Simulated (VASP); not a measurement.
# O (P2/m) in VASP: a series of runs

O is run at these levels: PBEsol; tasks: single point.

Everything below comes from runs of VASP 6.6.1. Logs are shortened: lines on timing, memory, paths and dates and some standing lists are left out, and cuts for length are marked.

## (1) The cell of the first run

Symmetry: P2/m, No. 10, monoclinic system. Conventional cell: a = 1.776 Å, b = 1.776 Å, c = 3.053 Å, α = 90.00°, β = 90.43°, γ = 90.00°. Within 2.4 Å of O (site symmetry 2/m) lie 4 O at 1.78 Å.

## (2) Single point, PBEsol (strain +0.0075 x Voigt [0, 0, 0, 0, 1, 0])

Contents of INCAR:

```
PREC = Accurate
ENCUT = 520
EDIFF = 1E-6
ISMEAR = 0
SIGMA = 0.15
LREAL = F
LASPH = T
NELM = 100
ALGO = Normal
ISIF = 2
LWAVE = F
LCHARG = F
GGA = PS
NBANDS = 9
```

Contents of KPOINTS:

```
regular mesh
0
Gamma
  26 26 16
```

Contents of POSCAR:

```
O
1.0
    1.7755912592      0.0000000000      0.0066584672
    0.0000000000      1.7755912592      0.0000000000
    0.0114489401      0.0000000000      3.0530507000
O
1
Direct
    0.0000000000      0.0000000000      0.0000000000
```

Potentials or basis: VASP PAW PBE potentials, release 64 (O).

Started as:

```
cat potpaw_PBE.64/O/POTCAR > POTCAR
mpirun -np 1 vasp_std > vasp.out
```

OUTCAR:

```text
PREC = Accurate
   ENCUT = 520
   EDIFF = 1E-6
   ISMEAR = 0
   LREAL = F
   LASPH = T
   NELM = 100
   ISIF = 2
   GGA = PS

 ion  position               nearest neighbor table
   1  0.000  0.000  0.000-

  LATTYP: Found a simple monoclinic cell.
 ALAT       =     1.7756037438
 B/A-ratio  =     0.9999929688
 C/A-ratio  =     1.7194558062
 COS(beta)  =    -0.0074998945

  Lattice vectors:

 A1 = (   1.7755912592,   0.0000000000,   0.0066584672)
 A2 = (   0.0000000000,  -1.7755912592,   0.0000000000)
 A3 = (  -0.0114489401,   0.0000000000,  -3.0530507000)

Analysis of symmetry for initial positions (statically):
=====================================================================
 Subroutine PRICEL returns:
 Original cell was already a primitive cell.

 Routine SETGRP: Setting up the symmetry group for a
 simple monoclinic supercell.

 Subroutine GETGRP returns: Found  4 space group operations
 (whereof  4 operations were pure point group operations)
 out of a pool of  4 trial point group operations.

The static configuration has the point symmetry C_2h.

Analysis of symmetry for dynamics (positions and initial velocities):
=====================================================================
 Subroutine PRICEL returns:
 Original cell was already a primitive cell.

 Routine SETGRP: Setting up the symmetry group for a
 simple monoclinic supercell.

 Subroutine GETGRP returns: Found  4 space group operations
 (whereof  4 operations were pure point group operations)
 out of a pool of  4 trial point group operations.

The dynamic configuration has the point symmetry C_2h.

 Subroutine INISYM returns: Found  4 space group operations
 (whereof  4 operations are pure point group operations),
 and found     1 'primitive' translations

----------------------------------------------------------------------------------------

                                     Primitive cell

  volume of cell :       9.6253

  direct lattice vectors                    reciprocal lattice vectors
     1.775591259  0.000000000  0.006658467     0.563200600  0.000000000 -0.002112002
     0.000000000  1.775591259  0.000000000     0.000000000  0.563192680  0.000000000
     0.011448940  0.000000000  3.053050700    -0.001228297  0.000000000  0.327545842

  length of vectors
     1.775603744  1.775591259  3.053072167     0.563204560  0.563192680  0.327548145

  position of ions in fractional coordinates (direct lattice)
     0.000000000  0.000000000  0.000000000

  ion indices of the primitive-cell ions
   primitive index   ion index
                 1           1

----------------------------------------------------------------------------------------

 KPOINTS: regular mesh

Automatic generation of k-mesh.
 Grid dimensions read from file:
 generate k-points for:   26   26   16

 Generating k-lattice:

  Cartesian coordinates                     Fractional coordinates (reciprocal lattice)
     0.021661562  0.000000000 -0.000081231     0.038461538  0.000000000 -0.000000000
     0.000000000  0.021661257  0.000000000     0.000000000  0.038461538  0.000000000
    -0.000076769  0.000000000  0.020471615    -0.000000000  0.000000000  0.062500000

  Length of vectors
     0.021661714  0.021661257  0.020471759

  Shift w.r.t. Gamma in fractional coordinates (k-lattice)
     0.000000000  0.000000000  0.000000000

 Subroutine IBZKPT returns following result:
 ===========================================

 Found   2940 irreducible k-points:

 Following reciprocal coordinates:
            Coordinates               Weight
  0.000000  0.000000  0.000000      1.000000
  0.038462  0.000000 -0.000000      2.000000
  0.076923  0.000000 -0.000000      2.000000
  0.115385  0.000000 -0.000000      2.000000
  0.153846  0.000000  0.000000      2.000000
  0.192308  0.000000 -0.000000      2.000000
[... 16 lines left out ...]
  0.307692  0.038462  0.000000      4.000000
  0.346154  0.038462  0.000000      4.000000
 [... further k-points ...]
   k-points           NKPTS =   2940   k-points in BZ     NKDIM =   2940   number of bands    NBANDS=      9
   number of dos      NEDOS =    301   number of ions     NIONS =      1
   total plane-waves  NPLWV =   4704
   dimension x,y,z NGX =    14 NGY =   14 NGZ =   24
   dimension x,y,z NGXF=    28 NGYF=   28 NGZF=   48
   ions per type =               1
   NGX,Y,Z   is equivalent  to a cutoff of  13.11, 13.11, 13.07 a.u.
   NGXF,Y,Z  is equivalent  to a cutoff of  26.22, 26.22, 26.14 a.u.
 SYSTEM =  unknown system
   PREC   = accura    normal or accurate (medium, high low for compatibility)
   ISTART =      0    job   : 0-new  1-cont  2-samecut
   ICHARG =      2    charge: 1-file 2-atom 10-const
   ISPIN  =      1    spin polarized calculation?
   LNONCOLLINEAR =      F non collinear calculations
   LSORBIT =      F    spin-orbit coupling
   LASPH  =      T    aspherical Exc in radial PAW
   ENCUT  =  520.0 eV  38.22 Ry    6.18 a.u.   3.30  3.30  5.68*2*pi/ulx,y,z
   NELM   =    100;   NELMIN=  2; NELMDL= -5     # of ELM steps
   EDIFF  = 0.1E-05   stopping-criterion for ELM
   LREAL  =      F    real-space projection
[... 7 lines left out ...]
   TEBEG  =    0.0;   TEEND  =   0.0 temperature during run
   PSTRESS=    0.0 pullay stress
   NELECT =       6.0000    total number of electrons
   NUPDOWN=      -1.0000    fix difference up-down
   EMIN   =  10.00;   EMAX   =-10.00  energy-range for DOS
   EFERMI =   0.00;   METHOD = LEGACY
   ISMEAR =     0;   SIGMA  =   0.15  broadening in eV -4-tet -1-fermi 0-gaus
   EFERMI_NEDOS =   21; number of points for ismear=-14 and -15
   IALGO  =     38    algorithm
   IMIX   =      4    mixing-type and parameters
     AMIX     =   0.40;   BMIX     =  1.00
     AMIX_MAG =   1.60;   BMIX_MAG =  1.00
  volume/ion in A,a.u.               =       9.63        64.95
  Fermi-wavevector in a.u.,A,eV,Ry     =   1.398473  2.642730 26.609260  1.955725
  Thomas-Fermi vector in A             =   2.521627
   LORBIT       =      0    0 simple, 1 ext, 2 COOP (PROOUT), +10 PAW based schemes
   GGA     = PS    functional components
   LHFCALC =     F    Hartree Fock is set to
   AEXX    =    0.0000 exact exchange contribution
   IVDW    =     0    specifies the selected vdW correction
   LEPSILON=     F    determine dielectric tensor
   LRPA    =     F    only Hartree local field effects (RPA)
 non-spin polarized calculation
 Gauss-broadening in eV      SIGMA  =   0.15
  energy-cutoff  :      520.00
  volume of cell :        9.63
 maximum number of plane-waves:       277
 NGX is ok and might be reduce to    14
   NGX =  7   NGY =  7   NGZ = 11

 number of electron       6.0000005 magnetization

 Free energy of the ion-electron system (eV)
  ---------------------------------------------------
  ext. energy  EPLUGINS =         0.00000000
  ---------------------------------------------------
  free energy    TOTEN  =        -3.74533589 eV

  energy without entropy =       -3.73903819  energy(sigma->0) =       -3.74218704

 E-fermi :   0.5314     XC(G=0): -10.5742

 val. band max:        0.5289745420   @ k =   0.1923   0.1923   0.3125
 cond. band min:       0.5317005620   @ k =  -0.3462   0.3462   0.1250
 fundamental gap:      0.0027260201
 Fermi energy:         0.5313516332

 k-point     1 :       0.0000    0.0000    0.0000
  band No.  band energies     occupation
      1     -22.2872      2.00000
      2      -4.0341      2.00000
      3       4.3513      0.00000
      4       4.3515      0.00000
      5       8.9422      0.00000
      6      28.4427      0.00000
      7      30.2753      0.00000
      8      34.5313      0.00000
      9      52.4447      0.00000

 k-point     2 :       0.0385    0.0000   -0.0000
  band No.  band energies     occupation
      1     -22.2370      2.00000
      2      -3.9937      2.00000
      3       4.1471      0.00000
      4       4.3713      0.00000
      5       9.0097      0.00000
      6      28.3984      0.00000
      7      30.3399      0.00000
      8      34.6531      0.00000
      9      51.0621      0.00000

 k-point     3 :       0.0769    0.0000   -0.0000
  band No.  band energies     occupation
      1     -22.0868      2.00000
      2      -3.8737      2.00000
      3       3.5586      0.00000
      4       4.4297      0.00000
      5       9.2109      0.00000
      6      28.2608      0.00000
      7      30.5145      0.00000
      8      34.9815      0.00000
      9      48.8765      0.00000

 k-point     4 :       0.1154    0.0000   -0.0000
  band No.  band energies     occupation
      1     -21.8377      2.00000
      2      -3.6775      2.00000
      3       2.6483      0.00000
      4       4.5242      0.00000
      5       9.5432      0.00000
      6      28.0162      0.00000
      7      30.7529      0.00000
      8      35.3989      0.00000
      9      46.7155      0.00000

 k-point     5 :       0.1538    0.0000    0.0000
  band No.  band energies     occupation
      1     -21.4921      2.00000
      2      -3.4110      2.00000
      3       1.4945      0.00000
      4       4.6504      0.00000
      5      10.0047      0.00000
      6      27.6408      0.00000
      7      30.9842      0.00000
      8      35.6816      0.00000
      9      44.9034      0.00000

 k-point     6 :       0.1923    0.0000   -0.0000
  band No.  band energies     occupation
      1     -21.0541      2.00000
      2      -3.0831      2.00000
      3       0.1757      1.99920
      4       4.8019      0.00000
      5      10.5949      0.00000
      6      27.1163      0.00000
      7      31.0915      0.00000
      8      35.6094      0.00000
      9      43.5098      0.00000
[... 169 lines left out ...]
 k-point    21 :       0.2308    0.0385    0.0000
  band No.  band energies     occupation
      1     -20.4804      2.00000
      2      -2.6686      2.00000
      3      -1.2079      2.00000
      4       4.7887      0.00000
      5      11.3780      0.00000
      6      26.4588      0.00000
      7      30.8374      0.00000
      8      35.3610      0.00000
      9      42.2103      0.00000

 k-point    22 :       0.2692    0.0385   -0.0000
  band No.  band energies     occupation
      1     -19.8783      2.00000
      2      -2.6558      2.00000
      3      -2.2597      2.00000
      4       4.9724      0.00000
      5      12.2226      0.00000
      6      25.6746      0.00000
      7      29.9815      0.00000
      8      35.1723      0.00000
      9      41.2761      0.00000

 k-point    23 :       0.3077    0.0385    0.0000
  band No.  band energies     occupation
      1     -19.2125      2.00000
      2      -4.0876      2.00000
      3      -1.8390      2.00000
      4       5.1548      0.00000
      5      13.1933      0.00000
      6      24.8200      0.00000
      7      28.5713      0.00000
      8      35.3552      0.00000
      9      40.6330      0.00000

 k-point    24 :       0.3462    0.0385    0.0000
  band No.  band energies     occupation
      1     -18.5061      2.00000
      2      -5.4524      2.00000
      3      -1.4316      2.00000
      4       5.3248      0.00000
      5      14.2885      0.00000
      6      23.9694      0.00000
      7      26.8709      0.00000
      8      35.8021      0.00000
      9      40.2277      0.00000

 [... further k-points ...]
[... 5 lines left out ...]
  --------------------------------------------------------------------------------------
  -------------------------------------------------------------------------------------
  Total       -0.0763171     -0.0763948      0.0735547      0.0000000      0.0000000     -0.0004966
  in kB      -12.7033633    -12.7162993     12.2435395      0.0000000      0.0000000     -0.0826655
  external PRESSURE =      -4.3920410 kB  Pullay stress =       0.0000000 kB

 VOLUME and BASIS-vectors are now :
 -----------------------------------------------------------------------------
  energy-cutoff  :      520.00
  volume of cell :        9.63
      direct lattice vectors                 reciprocal lattice vectors
     1.775591259  0.000000000  0.006658467     0.563200600  0.000000000 -0.002112002
     0.000000000  1.775591259  0.000000000     0.000000000  0.563192680  0.000000000
     0.011448940  0.000000000  3.053050700    -0.001228297  0.000000000  0.327545842

 POSITION                                       TOTAL-FORCE (eV/Angst)
 -----------------------------------------------------------------------------------
      0.00000      0.00000      0.00000        -0.000000      0.000000      0.000000
 -----------------------------------------------------------------------------------
    total drift:                                0.000000     -0.000000      0.000000

  FREE ENERGIE OF THE ION-ELECTRON SYSTEM (eV)
  ---------------------------------------------------
  free  energy   TOTEN  =        -3.7453358939 eV

  energy  without entropy=       -3.7390381950  energy(sigma->0) =       -3.74218704
```

Run time: 80 s. Hardware: 1 thread of AMD EPYC 9R45 (Zen 5), shared host; peak memory 0.28 GiB.

What came out:

* Free energy: -3.7453 eV
* Pressure: -0.4 GPa
* Band gap on the k mesh: zero (bands 3 and 4 overlap by 5.27 eV)

Caveat: the cell differs from its parent crystal (strain +0.0075 x Voigt [0, 0, 0, 0, 1, 0]); the PAW data sets were made with another functional, which shifts forces and pressure a little.

(Part 1 of 2 ends here.)
